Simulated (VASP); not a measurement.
Na3Hg, 4 atoms in the cell. Symmetry: R-3m, No. 166, trigonal system. Conventional cell: a = 5.376 Å, b = 5.376 Å, c = 13.203 Å, α = 90.00°, β = 90.00°, γ = 120.00°. Na (site symmetry -3m) is surrounded by 8 Na at 3.29 to 3.30 Å. Na (site symmetry 3m) is surrounded by 4 Hg at 3.29 to 3.31 Å and 4 Na at 3.29 to 3.30 Å. Hg (site symmetry -3m) is surrounded by 8 Na at 3.29 to 3.31 Å. The cell comes from a database or a generator and needn't be the stable form of this composition.

| Item | Value |
| --- | --- |
| Program | VASP 6.6.1 |
| Task | single point |
| Functional | PBE |
| Potentials or basis | VASP PAW PBE potentials, release 64 (Na_pv, Hg) |
| Cutoff | 520 eV |
| k mesh | 5 × 5 × 5 |
| Occupations | fermi-dirac, width 0.1 eV |
| Spin | no spin polarisation |
| Dipole correction | no |
| Further INCAR settings | ALGO = Normal; EDIFF = 1e-06; NBANDS = 24 |

Potentials or basis: VASP PAW PBE potentials, release 64 (Na_pv, Hg).

Launch:

```console
$ cat potpaw_PBE.64/Na_pv/POTCAR potpaw_PBE.64/Hg/POTCAR > POTCAR
$ mpirun -np 1 vasp_std > vasp.out
```

Hardware: 1 thread of Intel(R) Xeon(R) Platinum 8488C (Sapphire Rapids) (shared host).

Task: Estimate the wall time of this run.

Result: Wall time 36 s on 1 thread of Intel(R) Xeon(R) Platinum 8488C (Sapphire Rapids) (shared host), peak memory 0.25 GiB. Counts: scf iterations 11, k points 19.
